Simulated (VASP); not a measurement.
# Co2B4Mo (Immm) in VASP: single point with PBEsol

Aim: the single point of Co2B4Mo with PBEsol.

All numbers are computed with VASP 6.6.1; they aren't measurements. Logs are shortened: lines on timing, memory, paths and dates and some standing lists are left out, and cuts for length are marked.

## 1. The cell of the first run

Symmetry: Immm, No. 71, orthorhombic system. Conventional cell: a = 3.018 Å, b = 3.079 Å, c = 12.570 Å, α = 90.00°, β = 90.00°, γ = 90.00°. Co (site symmetry mm2) has 7 B at 2.19 to 2.45 Å and 2 Mo at 2.72 Å and 4 Co at 2.78 Å within 2.9 Å. Mo (site symmetry mmm) has 12 B at 2.20 to 2.27 Å and 4 Co at 2.72 Å within 2.9 Å. Within 2.3 Å of B (site symmetry mm2) lie 2 B at 1.74 Å and 2 Mo at 2.20 Å and 4 Co at 2.26 Å. B (site symmetry mm2) has 3 B at 1.41 to 1.74 Å within 1.9 Å.

## 2. Single point, PBEsol, collinear spin, ferrimagnetic start

File INCAR:

```
SYSTEM = Co2B4Mo
PREC     = Accurate       ! precision mode
ENCUT    = 520            ! plane-wave cutoff, eV
EDIFF    = 1E-7           ! SCF threshold, eV
ISMEAR   = -1             ! smearing method
SIGMA    = 0.05           ! smearing width, eV
LREAL    = .FALSE.        ! projectors in reciprocal space
LASPH    = .TRUE.         ! aspherical terms in the spheres
NELM     = 150            ! most SCF steps
ALGO     = Normal         ! electronic algorithm
ISIF     = 2              ! what is computed and relaxed
LWAVE    = .FALSE.        ! write WAVECAR
LCHARG   = .FALSE.        ! write CHGCAR
ISPIN    = 2              ! spin polarisation
MAGMOM   = 3 -3 -2 0 0 0 0 ! initial moments
LORBIT   = 11             ! projections on sites
LMAXMIX  = 4              ! l up to which the mixer works
GGA      = PS             ! functional
NBANDS   = 35             ! bands
ISYM     = 0
```

File KPOINTS:

```
regular mesh
0
G
  5 5 7
  0 0 0
```

File POSCAR:

```
Co2B4Mo
1.0
   -1.5090000000      1.5395000000      6.2850000000
    1.5090000000     -1.5395000000      6.2850000000
    1.5090000000      1.5395000000     -6.2850000000
Co Mo B
2 1 4
Direct
    0.8200000000      0.8200000000      0.0000000000
    0.1800000000      0.1800000000      0.0000000000
    0.0000000000      0.5000000000      0.5000000000
    0.6250000000      0.6250000000      0.0000000000
    0.3750000000      0.3750000000      0.0000000000
    0.5560000000      0.0560000000      0.5000000000
    0.4440000000      0.9440000000      0.5000000000
```

Potentials or basis: VASP PAW PBE potentials, release 64 (Co, Mo_sv, B).

Launch:

```console
cat potpaw_PBE.64/Co/POTCAR potpaw_PBE.64/Mo_sv/POTCAR potpaw_PBE.64/B/POTCAR > POTCAR
mpirun -np 1 vasp_std > vasp.out
```

OUTCAR:

```text
SYSTEM = Co2B4Mo
   PREC = Accurate
   ENCUT = 520
   EDIFF = 1E-7
   ISMEAR = -1
   LREAL = .FALSE.
   LASPH = .TRUE.
   NELM = 150
   ISIF = 2
   ISPIN = 2
   LORBIT = 11
   GGA = PS
   ISYM = 0

 ion  position               nearest neighbor table
   1  0.820  0.820  0.000-   7 2.19   7 2.19   5 2.26   5 2.26   5 2.26   5 2.26   4 2.45   3 2.72
                             3 2.72   2 2.78   2 2.78   2 2.78   2 2.78
   2  0.180  0.180  0.000-   6 2.19   6 2.19   4 2.26   4 2.26   4 2.26   4 2.26   5 2.45   3 2.72
                             3 2.72   1 2.78   1 2.78   1 2.78   1 2.78
   3  0.000  0.500  0.500-   4 2.20   5 2.20   4 2.20   5 2.20   7 2.27   6 2.27   6 2.27   6 2.27
                             7 2.27   7 2.27   6 2.27   7 2.27   1 2.72   2 2.72   1 2.72   2 2.72
   4  0.625  0.625  0.000-   6 1.74   6 1.74   3 2.20   3 2.20   2 2.26   2 2.26   2 2.26   2 2.26
                             1 2.45
   5  0.375  0.375  0.000-   7 1.74   7 1.74   3 2.20   3 2.20   1 2.26   1 2.26   1 2.26   1 2.26
                             2 2.45
   6  0.556  0.056  0.500-   7 1.41   4 1.74   4 1.74   2 2.19   2 2.19   3 2.27   3 2.27   3 2.27
                             3 2.27
   7  0.444  0.944  0.500-   6 1.41   5 1.74   5 1.74   1 2.19   1 2.19   3 2.27   3 2.27   3 2.27
                             3 2.27

IMPORTANT INFORMATION: All symmetrisations will be switched off!
NOSYMM: (Re-)initialisation of all symmetry stuff for point group C_1.

----------------------------------------------------------------------------------------

                                     Primitive cell

  volume of cell :      58.4029

  direct lattice vectors                    reciprocal lattice vectors
    -1.509000000  1.539500000  6.285000000     0.000000000  0.324780773  0.079554495
     1.509000000 -1.539500000  6.285000000     0.331345262  0.000000000  0.079554495
     1.509000000  1.539500000 -6.285000000     0.331345262  0.324780773  0.000000000

  length of vectors
     6.644423696  6.644423696  6.644423696     0.334382219  0.340761794  0.463974388

  position of ions in fractional coordinates (direct lattice)
     0.820000000  0.820000000  0.000000000
     0.180000000  0.180000000  0.000000000
     0.000000000  0.500000000  0.500000000
     0.625000000  0.625000000  0.000000000
     0.375000000  0.375000000  0.000000000
     0.556000000  0.056000000  0.500000000
     0.444000000  0.944000000  0.500000000

  ion indices of the primitive-cell ions
   primitive index   ion index
                 1           1
                 2           2
                 3           3
                 4           4
                 5           5
                 6           6
                 7           7

----------------------------------------------------------------------------------------

 KPOINTS: regular mesh

Automatic generation of k-mesh.
 Grid dimensions read from file:
 generate k-points for:    5    5    7

 Generating k-lattice:

  Cartesian coordinates                     Fractional coordinates (reciprocal lattice)
     0.000000000  0.064956155  0.015910899     0.200000000 -0.000000000  0.000000000
     0.066269052  0.000000000  0.015910899     0.000000000  0.200000000  0.000000000
     0.047335037  0.046397253  0.000000000     0.000000000  0.000000000  0.142857143

  Length of vectors
     0.066876444  0.068152359  0.066282055

  Shift w.r.t. Gamma in fractional coordinates (k-lattice)
     0.000000000  0.000000000  0.000000000

 -----------------------------------------------------------------------------
|                                                                             |
|           W    W    AA    RRRRR   N    N  II  N    N   GGGG   !!!           |
|           W    W   A  A   R    R  NN   N  II  NN   N  G    G  !!!           |
|           W    W  A    A  R    R  N N  N  II  N N  N  G       !!!           |
|           W WW W  AAAAAA  RRRRR   N  N N  II  N  N N  G  GGG   !            |
|           WW  WW  A    A  R   R   N   NN  II  N   NN  G    G                |
|           W    W  A    A  R    R  N    N  II  N    N   GGGG   !!!           |
|                                                                             |
|     Your reciprocal lattice and k-lattice belong to different lattice       |
|     classes:                                                                |
|                                                                             |
|        The reciprocal lattice is face-centered orthorhombic,                |
|        whereas your k-lattice is triclinic.                                 |
|                                                                             |
|     Results are often still useful ...                                      |
[... 49 lines left out ...]
   ICHARG =      2    charge: 1-file 2-atom 10-const
   ISPIN  =      2    spin polarized calculation?
   LNONCOLLINEAR =      F non collinear calculations
   LSORBIT =      F    spin-orbit coupling
   LASPH  =      T    aspherical Exc in radial PAW
   ENCUT  =  520.0 eV  38.22 Ry    6.18 a.u.  12.35 12.35 12.35*2*pi/ulx,y,z
   NELM   =    150;   NELMIN=  2; NELMDL= -5     # of ELM steps
   EDIFF  = 0.1E-06   stopping-criterion for ELM
   LREAL  =      F    real-space projection
   EDIFFG = 0.1E-05   stopping-criterion for IOM
   NSW    =      0    number of steps for IOM
   IBRION =     -1    ionic relax: 0-MD 1-quasi-New 2-CG
   NFREE  =      0    steps in history (QN), initial steepest desc. (CG)
   ISIF   =      2    stress and relaxation
   ISYM   =      0    0-nonsym 1-usesym 2-fastsym
   POTIM  = 0.5000    time-step for ionic-motion
   TEBEG  =    0.0;   TEEND  =   0.0 temperature during run
   PSTRESS=    0.0 pullay stress
   NELECT =      44.0000    total number of electrons
   NUPDOWN=      -1.0000    fix difference up-down
   EMIN   =  10.00;   EMAX   =-10.00  energy-range for DOS
   EFERMI =   0.00;   METHOD = LEGACY
   ISMEAR =    -1;   SIGMA  =   0.05  broadening in eV -4-tet -1-fermi 0-gaus
   EFERMI_NEDOS =   21; number of points for ismear=-14 and -15
   IALGO  =     38    algorithm
   IMIX   =      4    mixing-type and parameters
     AMIX     =   0.40;   BMIX     =  1.00
     AMIX_MAG =   1.60;   BMIX_MAG =  1.00
  volume/ion in A,a.u.               =       8.34        56.30
  Fermi-wavevector in a.u.,A,eV,Ry     =   1.489639  2.815009 30.191653  2.219024
  Thomas-Fermi vector in A             =   2.602522
   LORBIT       =     11    0 simple, 1 ext, 2 COOP (PROOUT), +10 PAW based schemes
   GGA     = PS    functional components
   LHFCALC =     F    Hartree Fock is set to
   AEXX    =    0.0000 exact exchange contribution
   IVDW    =     0    specifies the selected vdW correction
   LEPSILON=     F    determine dielectric tensor
   LRPA    =     F    only Hartree local field effects (RPA)
 spin polarized calculation
  energy-cutoff  :      520.00
  volume of cell :       58.40
 maximum number of plane-waves:      1586
 NGX is ok and might be reduce to    50
   NGX = 25   NGY = 25   NGZ = 25

 number of electron      43.9999996 magnetization       0.0040928

 number of electron      43.9999996 magnetization      -0.0000920

 Free energy of the ion-electron system (eV)
  ---------------------------------------------------
  ext. energy  EPLUGINS =         0.00000000
  ---------------------------------------------------
  free energy    TOTEN  =       -55.50484590 eV

  energy without entropy =      -55.47860144  energy(sigma->0) =      -55.49172367

 E-fermi :  10.9337     XC(G=0): -13.4530

 val. band max:       10.9319057068   @ k =  -0.2000  -0.4000   0.4286
 cond. band min:      10.9459136280   @ k =  -0.0000  -0.4000   0.2857
 fundamental gap:      0.0140079212
 Fermi energy:        10.9337003044

 spin component 1

 k-point     1 :       0.0000    0.0000    0.0000
  band No.  band energies     occupation
      1     -50.8498      1.00000
      2     -25.1417      1.00000
      3     -25.0371      1.00000
      4     -24.9056      1.00000
      5      -4.0555      1.00000
      6      -0.1333      1.00000
[... 877 lines left out ...]
     33      20.3460      0.00000
     34      21.9072      0.00000

 [... further k-points ...]

 spin component 2

 k-point     1 :       0.0000    0.0000    0.0000
  band No.  band energies     occupation
      1     -50.8498      1.00000
      2     -25.1417      1.00000
      3     -25.0371      1.00000
      4     -24.9056      1.00000
      5      -4.0555      1.00000
      6      -0.1333      1.00000
[... 877 lines left out ...]
     33      20.3460      0.00000
     34      21.9072      0.00000

 [... further k-points ...]

 [bands above 34 left out]

------------------------ aborting loop because EDIFF is reached ----------------------------------------

  FORCE on cell =-STRESS in cart. coord.  units (eV):
  Direction    XX          YY          ZZ          XY          YZ          ZX
  --------------------------------------------------------------------------------------
  -------------------------------------------------------------------------------------
  Total       -0.3608326      1.2406436     11.9295219      0.0256753     -0.0346006     -0.0243225
  in kB       -9.8987897     34.0348159    327.2648905      0.7043561     -0.9492060     -0.6672434
  external PRESSURE =     117.1336389 kB  Pullay stress =       0.0000000 kB

 VOLUME and BASIS-vectors are now :
 -----------------------------------------------------------------------------
  energy-cutoff  :      520.00
  volume of cell :       58.40
      direct lattice vectors                 reciprocal lattice vectors
    -1.509000000  1.539500000  6.285000000     0.000000000  0.324780773  0.079554495
     1.509000000 -1.539500000  6.285000000     0.331345262  0.000000000  0.079554495
     1.509000000  1.539500000 -6.285000000     0.331345262  0.324780773  0.000000000

 POSITION                                       TOTAL-FORCE (eV/Angst)
 -----------------------------------------------------------------------------------
      0.00000      0.00000     10.30740         0.010917     -0.007289      0.323218
      0.00000      0.00000      2.26260        -0.010917      0.007289     -0.323257
      1.50900      0.00000      0.00000         0.000000     -0.000000      0.000021
      0.00000      0.00000      7.85625        -0.009005     -0.002314      4.404417
      0.00000      0.00000      4.71375         0.009005      0.002314     -4.404414
      0.00000      1.53950      0.70392         0.003065     -0.002282      9.878039
      1.50900      0.00000      5.58108        -0.003065      0.002282     -9.878025
 -----------------------------------------------------------------------------------
    total drift:                                0.000000      0.000000      0.000009

  FREE ENERGIE OF THE ION-ELECTRON SYSTEM (eV)
  ---------------------------------------------------
  free  energy   TOTEN  =       -55.5048458986 eV

  energy  without entropy=      -55.4786014440  energy(sigma->0) =      -55.49172367

 total charge

# of ion       s       p       d       tot
------------------------------------------
    1        0.369   0.503   7.417   8.289
    2        0.369   0.503   7.417   8.289
    3        2.332   6.315   4.325  12.973
    4        0.677   1.222   0.000   1.899
    5        0.677   1.222   0.000   1.899
    6        0.748   1.557   0.000   2.305
    7        0.748   1.557   0.000   2.305
--------------------------------------------------
tot          5.921  12.880  19.158  37.959

 magnetization (x)

# of ion       s       p       d       tot
------------------------------------------
    1       -0.000  -0.000  -0.000  -0.000
    2        0.000   0.000  -0.000  -0.000
    3        0.000   0.000   0.000   0.000
    4        0.000   0.000   0.000   0.000
    5        0.000   0.000   0.000   0.000
    6        0.000  -0.000   0.000  -0.000
    7        0.000   0.000   0.000   0.000
--------------------------------------------------
tot          0.000   0.000  -0.000  -0.000
```

It took 25 min on 1 thread of Intel Xeon 6975P-C (Granite Rapids), shared host; peak memory 0.63 GiB.

Results:

```
Free energy                                           : -55.5048 eV
Pressure                                              : 11.7 GPa
Largest force                                         : 9.878 eV/Å
Band gap on the k mesh                                : zero (filled and empty bands overlap)
Net moment                                            : 0.00 μB per cell
Valence electrons inside the program's atomic spheres : Co 8.29; Mo 12.97; B 1.90, 2.31 (each value once)
```

Forces in eV/Å, atoms in the order of the input:
```
Co   0.011 -0.007  0.323
Co  -0.011  0.007 -0.323
Mo   0.000  0.000  0.000
B   -0.009 -0.002  4.404
B    0.009  0.002 -4.404
B    0.003 -0.002  9.878
B   -0.003  0.002 -9.878
```

Stress tensor (GPa, compression positive):
```
-0.99  0.07 -0.07
 0.07  3.40 -0.09
-0.07 -0.09 32.73
```

Levels at points of the mesh, in eV from the Fermi level:
Spin up:
```
           k point  band 19  band 20  band 21  band 22  band 23  band 24  band 25  band 26
(0.00, 0.00, 0.00)    -0.88    -0.74    -0.62    -0.56    -0.41     0.50     1.76     1.91
```
Spin down:
```csv
k point,band 18,band 19,band 20,band 21,band 22,band 23,band 24,band 25,band 26,band 27
"(0.00, 0.00, 0.00)",-1.27,-0.88,-0.74,-0.62,-0.56,-0.41,0.50,1.76,1.91,2.70
```

Caveat: the stress differs along the axes, from -1 to 33 GPa; the moments typed at the start vanished in this run; the PAW data sets were made with another functional, which shifts forces and pressure a little.
